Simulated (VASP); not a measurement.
# SrCa5 (Cm) in VASP: single point with PBE

Aim: the single point of SrCa5 with PBE.

All numbers are computed with VASP 6.6.1; they aren't measurements. Logs are shortened: lines on timing, memory, paths and dates and some standing lists are left out, and cuts for length are marked.

### 1 The cell of the first run

The structure is monoclinic, space group Cm (No. 8). Conventional cell: a = 14.637 Å, b = 3.754 Å, c = 9.335 Å, α = 90.00°, β = 103.31°, γ = 90.00°. Sr (site symmetry m) has 2 Sr at 3.75 Å and 10 Ca at 3.83 to 4.29 Å within 4.9 Å. Within 4.6 Å of Ca (site symmetry m) lie 10 Ca at 3.46 to 4.14 Å and 2 Sr at 4.29 Å. Within 5.1 Å of Ca (site symmetry m) lie 10 Ca at 3.75 to 5.05 Å and 3 Sr at 3.83 to 4.16 Å. Ca (site symmetry m) has 10 Ca at 3.46 to 4.10 Å and 2 Sr at 4.14 Å within 4.6 Å. Ca (site symmetry m) has 11 Ca at 3.48 to 4.10 Å and 1 Sr at 3.95 Å within 4.6 Å. Ca (site symmetry m) has 10 Ca at 3.48 to 4.51 Å and 2 Sr at 3.94 Å within 4.6 Å.

### 2 Single point, PBE (Mg replaced by Ca, lengths x 1.117, strained)

Input file INCAR:

```
SYSTEM = SrCa5
PREC = Accurate
ENCUT = 520
EDIFF = 1E-7
ISMEAR = 0
SIGMA = 0.1
LREAL = .False.
LASPH = .True.
NELM = 100
ALGO = Normal
ISIF = 2
LWAVE = .False.
LCHARG = .False.
GGA = PE
NBANDS = 39
```

Input file KPOINTS:

```
Automatic mesh
0
Gamma
  6 6 2
  0 0 0
```

Input file POSCAR:

```
SrCa5
1.0
    7.3132980322     -1.8769162368      0.2821869478
    7.3132980322      1.8769162368      0.2821869478
   -2.4986052549      0.0000000000      8.9947868293
Sr Ca
1 5
Direct
    0.3699043219      0.3699043219      0.2731384629
    0.0172072158      0.0172072158      0.9794466448
    0.6614016065      0.6614016065      0.3603198356
    0.0492247950      0.0492247950      0.6230844179
    0.3355614492      0.3355614492      0.6810909946
    0.7333676116      0.7333676116      0.9162526442
```

Potentials or basis: VASP PAW PBE potentials, release 64 (Sr_sv, Ca_sv).

On the command line:

```sh
$ cat potpaw_PBE.64/Sr_sv/POTCAR potpaw_PBE.64/Ca_sv/POTCAR > POTCAR
$ mpirun -np 1 vasp_std > vasp.out
```

OUTCAR:

```text
SYSTEM = SrCa5
   PREC = Accurate
   ENCUT = 520
   EDIFF = 1E-7
   ISMEAR = 0
   LREAL = .False.
   LASPH = .True.
   NELM = 100
   ISIF = 2
   GGA = PE

 ion  position               nearest neighbor table
   1  0.370  0.370  0.273-   3 3.83   3 3.83   6 3.94   6 3.94   5 3.95   4 4.14   4 4.14
   2  0.017  0.017  0.979-
   3  0.661  0.661  0.360-   1 3.83   1 3.83
   4  0.049  0.049  0.623-   1 4.14   1 4.14
   5  0.336  0.336  0.681-   1 3.95
   6  0.733  0.733  0.916-   1 3.94   1 3.94

  LATTYP: Found a base centered monoclinic cell.
 ALAT       =    14.6374803271
 B/A-ratio  =     0.2564534599
 C/A-ratio  =     0.6377719634
 COS(beta)  =    -0.2303000720

  Lattice vectors:

 A1 = (   7.3132980322,  -1.8769162368,   0.2821869478)
 A2 = (   7.3132980322,   1.8769162368,   0.2821869478)
 A3 = (  -2.4986052549,   0.0000000000,   8.9947868293)

Analysis of symmetry for initial positions (statically):
=====================================================================
 Subroutine PRICEL returns:
 Original cell was already a primitive cell.

 Routine SETGRP: Setting up the symmetry group for a
 base centered monoclinic supercell.

 Subroutine GETGRP returns: Found  2 space group operations
 (whereof  2 operations were pure point group operations)
 out of a pool of  4 trial point group operations.

The static configuration has the point symmetry C_1h.

Analysis of symmetry for dynamics (positions and initial velocities):
=====================================================================
 Subroutine PRICEL returns:
 Original cell was already a primitive cell.

 Routine SETGRP: Setting up the symmetry group for a
 base centered monoclinic supercell.

 Subroutine GETGRP returns: Found  2 space group operations
 (whereof  2 operations were pure point group operations)
 out of a pool of  4 trial point group operations.

The dynamic configuration has the point symmetry C_1h.

 Subroutine INISYM returns: Found  2 space group operations
 (whereof  2 operations are pure point group operations),
 and found     1 'primitive' translations

----------------------------------------------------------------------------------------

                                     Primitive cell

  volume of cell :     249.5797

  direct lattice vectors                    reciprocal lattice vectors
     7.313298032 -1.876916237  0.282186948     0.067643575 -0.266394413  0.018790283
     7.313298032  1.876916237  0.282186948     0.067643575  0.266394413  0.018790283
    -2.498605255  0.000000000  8.994786829    -0.004244266  0.000000000  0.109996521

  length of vectors
     7.555578875  7.555578875  9.335374568     0.275489948  0.275489948  0.110078374

  position of ions in fractional coordinates (direct lattice)
     0.369904322  0.369904322  0.273138463
     0.017207216  0.017207216  0.979446645
     0.661401607  0.661401607  0.360319836
     0.049224795  0.049224795  0.623084418
     0.335561449  0.335561449  0.681090995
     0.733367612  0.733367612  0.916252644

  ion indices of the primitive-cell ions
   primitive index   ion index
                 1           1
                 2           2
                 3           3
                 4           4
                 5           5
                 6           6

----------------------------------------------------------------------------------------

 KPOINTS: Automatic mesh

Automatic generation of k-mesh.
 Grid dimensions read from file:
 generate k-points for:    6    6    2

 Generating k-lattice:

  Cartesian coordinates                     Fractional coordinates (reciprocal lattice)
     0.011273929 -0.044399069  0.003131714     0.166666667 -0.000000000  0.000000000
     0.011273929  0.044399069  0.003131714    -0.000000000  0.166666667  0.000000000
    -0.002122133  0.000000000  0.054998260     0.000000000  0.000000000  0.500000000

  Length of vectors
     0.045914991  0.045914991  0.055039187

  Shift w.r.t. Gamma in fractional coordinates (k-lattice)
     0.000000000  0.000000000  0.000000000

 Subroutine IBZKPT returns following result:
 ===========================================

 Found     26 irreducible k-points:

 Following reciprocal coordinates:
            Coordinates               Weight
  0.000000  0.000000  0.000000      1.000000
  0.166667  0.000000 -0.000000      4.000000
  0.333333 -0.000000 -0.000000      4.000000
  0.500000  0.000000 -0.000000      2.000000
  0.166667  0.166667 -0.000000      2.000000
  0.333333  0.166667 -0.000000      4.000000
[... 16 lines left out ...]
  0.333333  0.333333  0.500000      2.000000
  0.500000  0.333333  0.500000      4.000000
 [... further k-points ...]
   k-points           NKPTS =     26   k-points in BZ     NKDIM =     26   number of bands    NBANDS=     39
   number of dos      NEDOS =    301   number of ions     NIONS =      6
   total plane-waves  NPLWV = 219520
   dimension x,y,z NGX =    56 NGY =   56 NGZ =   70
   dimension x,y,z NGXF=   112 NGYF=  112 NGZF=  140
   ions per type =               1   5
   NGX,Y,Z   is equivalent  to a cutoff of  12.32, 12.32, 12.47 a.u.
   NGXF,Y,Z  is equivalent  to a cutoff of  24.64, 24.64, 24.93 a.u.
 SYSTEM =  SrCa5
   PREC   = accura    normal or accurate (medium, high low for compatibility)
   ISTART =      0    job   : 0-new  1-cont  2-samecut
   ICHARG =      2    charge: 1-file 2-atom 10-const
   ISPIN  =      1    spin polarized calculation?
   LNONCOLLINEAR =      F non collinear calculations
   LSORBIT =      F    spin-orbit coupling
   LASPH  =      T    aspherical Exc in radial PAW
   ENCUT  =  520.0 eV  38.22 Ry    6.18 a.u.  14.05 14.05 17.36*2*pi/ulx,y,z
   NELM   =    100;   NELMIN=  2; NELMDL= -5     # of ELM steps
   EDIFF  = 0.1E-06   stopping-criterion for ELM
   LREAL  =      F    real-space projection
   EDIFFG = 0.1E-05   stopping-criterion for IOM
   NSW    =      0    number of steps for IOM
   IBRION =     -1    ionic relax: 0-MD 1-quasi-New 2-CG
   NFREE  =      0    steps in history (QN), initial steepest desc. (CG)
   ISIF   =      2    stress and relaxation
   ISYM   =      2    0-nonsym 1-usesym 2-fastsym
   POTIM  = 0.5000    time-step for ionic-motion
   TEBEG  =    0.0;   TEEND  =   0.0 temperature during run
   PSTRESS=    0.0 pullay stress
   NELECT =      60.0000    total number of electrons
   NUPDOWN=      -1.0000    fix difference up-down
   EMIN   =  10.00;   EMAX   =-10.00  energy-range for DOS
   EFERMI =   0.00;   METHOD = LEGACY
   ISMEAR =     0;   SIGMA  =   0.10  broadening in eV -4-tet -1-fermi 0-gaus
   EFERMI_NEDOS =   21; number of points for ismear=-14 and -15
   IALGO  =     38    algorithm
   IMIX   =      4    mixing-type and parameters
     AMIX     =   0.40;   BMIX     =  1.00
     AMIX_MAG =   1.60;   BMIX_MAG =  1.00
  volume/ion in A,a.u.               =      41.60       280.71
  Fermi-wavevector in a.u.,A,eV,Ry     =   1.017940  1.923628 14.098382  1.036202
  Thomas-Fermi vector in A             =   2.151369
   LORBIT       =      0    0 simple, 1 ext, 2 COOP (PROOUT), +10 PAW based schemes
   GGA     = PE    functional components
   LHFCALC =     F    Hartree Fock is set to
   AEXX    =    0.0000 exact exchange contribution
   IVDW    =     0    specifies the selected vdW correction
   LEPSILON=     F    determine dielectric tensor
   LRPA    =     F    only Hartree local field effects (RPA)
 non-spin polarized calculation
 Gauss-broadening in eV      SIGMA  =   0.10
  energy-cutoff  :      520.00
  volume of cell :      249.58
 maximum number of plane-waves:      6752
   NGX = 29   NGY = 29   NGZ = 35

 number of electron      59.9999999 magnetization

 Free energy of the ion-electron system (eV)
  ---------------------------------------------------
  ext. energy  EPLUGINS =         0.00000000
  ---------------------------------------------------
  free energy    TOTEN  =       -10.76458061 eV

  energy without entropy =      -10.71426907  energy(sigma->0) =      -10.73942484

 E-fermi :   2.1559     XC(G=0):  -7.8459

 val. band max:        2.1443226468   @ k =   0.1667   0.0000  -0.0000
 cond. band min:       2.1572655504   @ k =   0.1667   0.1667  -0.0000
 fundamental gap:      0.0129429036
 Fermi energy:         2.1558977338

 k-point     1 :       0.0000    0.0000    0.0000
  band No.  band energies     occupation
      1     -39.9143      2.00000
      2     -39.8786      2.00000
      3     -39.7351      2.00000
      4     -39.7082      2.00000
      5     -39.6497      2.00000
      6     -34.1583      2.00000
[... 31 lines left out ...]
     38       3.9592      0.00000
     39       4.1321      0.00000

 k-point     2 :       0.1667    0.0000   -0.0000
  band No.  band energies     occupation
      1     -39.9123      2.00000
      2     -39.8766      2.00000
      3     -39.7328      2.00000
      4     -39.7063      2.00000
      5     -39.6481      2.00000
      6     -34.1520      2.00000
[... 31 lines left out ...]
     38       3.8490      0.00000
     39       3.9954      0.00000

 k-point     3 :       0.3333   -0.0000   -0.0000
  band No.  band energies     occupation
      1     -39.9083      2.00000
      2     -39.8727      2.00000
      3     -39.7280      2.00000
      4     -39.7024      2.00000
      5     -39.6449      2.00000
      6     -34.1394      2.00000
[... 31 lines left out ...]
     38       3.4207      0.00000
     39       3.5609      0.00000

 k-point     4 :       0.5000    0.0000   -0.0000
  band No.  band energies     occupation
      1     -39.9063      2.00000
      2     -39.8708      2.00000
      3     -39.7256      2.00000
      4     -39.7005      2.00000
      5     -39.6433      2.00000
      6     -34.1331      2.00000
[... 31 lines left out ...]
     38       3.4490      0.00000
     39       3.5485      0.00000
[... 754 lines left out ...]
     38       3.0425      0.00000
     39       3.8058      0.00000

 k-point    23 :       0.3333    0.3333    0.5000
  band No.  band energies     occupation
      1     -39.9143      2.00000
      2     -39.8786      2.00000
      3     -39.7351      2.00000
      4     -39.7082      2.00000
      5     -39.6497      2.00000
      6     -34.1583      2.00000
[... 31 lines left out ...]
     38       3.8784      0.00000
     39       4.0476      0.00000

 k-point    24 :       0.5000    0.3333    0.5000
  band No.  band energies     occupation
      1     -39.9123      2.00000
      2     -39.8766      2.00000
      3     -39.7327      2.00000
      4     -39.7063      2.00000
      5     -39.6481      2.00000
      6     -34.1520      2.00000
[... 31 lines left out ...]
     38       3.8099      0.00000
     39       3.9429      0.00000

 [... further k-points ...]

------------------------ aborting loop because EDIFF is reached ----------------------------------------

  FORCE on cell =-STRESS in cart. coord.  units (eV):
  Direction    XX          YY          ZZ          XY          YZ          ZX
  --------------------------------------------------------------------------------------
  -------------------------------------------------------------------------------------
  Total        1.9156921      3.8525448      1.2160382      0.0000000      0.0000000     -1.9397101
  in kB       12.2977900     24.7314208      7.8063602      0.0000000      0.0000000    -12.4519739
  external PRESSURE =      14.9451903 kB  Pullay stress =       0.0000000 kB

 VOLUME and BASIS-vectors are now :
 -----------------------------------------------------------------------------
  energy-cutoff  :      520.00
  volume of cell :      249.58
      direct lattice vectors                 reciprocal lattice vectors
     7.313298032 -1.876916237  0.282186948     0.067643575 -0.266394413  0.018790283
     7.313298032  1.876916237  0.282186948     0.067643575  0.266394413  0.018790283
    -2.498605255  0.000000000  8.994786829    -0.004244266  0.000000000  0.109996521

 POSITION                                       TOTAL-FORCE (eV/Angst)
 -----------------------------------------------------------------------------------
      4.72798      0.00000      2.66559         0.459167      0.000000     -0.047454
     -2.19557      0.00000      8.81963        -0.264474      0.000000      0.542152
      8.77376      0.00000      3.61428        -0.157431      0.000000     -0.221168
     -0.83685      0.00000      5.63229         0.162802      0.000000     -0.214161
      3.20634      0.00000      6.31565         0.228243      0.000000     -0.446646
      8.43732      0.00000      8.65539        -0.428308      0.000000      0.387277
 -----------------------------------------------------------------------------------
    total drift:                                0.000113      0.000000     -0.000474

  FREE ENERGIE OF THE ION-ELECTRON SYSTEM (eV)
  ---------------------------------------------------
  free  energy   TOTEN  =       -10.7645806120 eV

  energy  without entropy=      -10.7142690748  energy(sigma->0) =      -10.73942484
```

It took 7.5 min on 1 thread of Intel Xeon Platinum 8488C (Sapphire Rapids), shared host; peak memory 0.57 GiB.

Results:

* Free energy: -10.7646 eV
* Pressure: 1.5 GPa
* Largest force: 0.603 eV/Å
* Band gap on the k mesh: zero (bands 30 and 31 overlap by 0.26 eV)

Forces in eV/Å, atoms in the order of the input:
```
Sr   0.459  0.000 -0.047
Ca  -0.264  0.000  0.542
Ca  -0.157  0.000 -0.221
Ca   0.163  0.000 -0.214
Ca   0.228  0.000 -0.447
Ca  -0.428  0.000  0.387
```

Levels at points of the mesh, in eV from the Fermi level:
```csv
k point,band 26,band 27,band 28,band 29,band 30,band 31,band 32,band 33,band 34,band 35
"(0.00, 0.00, 0.00)",-2.22,-2.05,-1.30,-1.15,-1.01,-0.10,0.34,0.53,0.66,0.85
"(0.50, 0.00, 0.00)",-1.21,-0.74,-0.68,-0.15,-0.06,0.15,0.19,0.33,0.36,0.38
"(0.50, 0.50, 0.00)",-3.21,-1.96,-1.90,-1.32,-0.74,0.04,0.22,0.73,0.83,1.36
"(0.00, 0.00, 0.50)",-3.43,-1.36,-1.22,-0.82,-0.76,-0.13,0.00,0.24,0.54,1.27
"(0.50, 0.00, 0.50)",-1.05,-0.88,-0.54,-0.40,-0.28,0.08,0.19,0.28,0.46,0.62
"(0.50, 0.50, 0.50)",-3.05,-2.51,-2.41,-0.55,-0.37,0.18,0.33,0.44,0.58,1.29
```

Caveat: the cell differs from its parent crystal (Mg replaced by Ca, lengths x 1.117, strained).
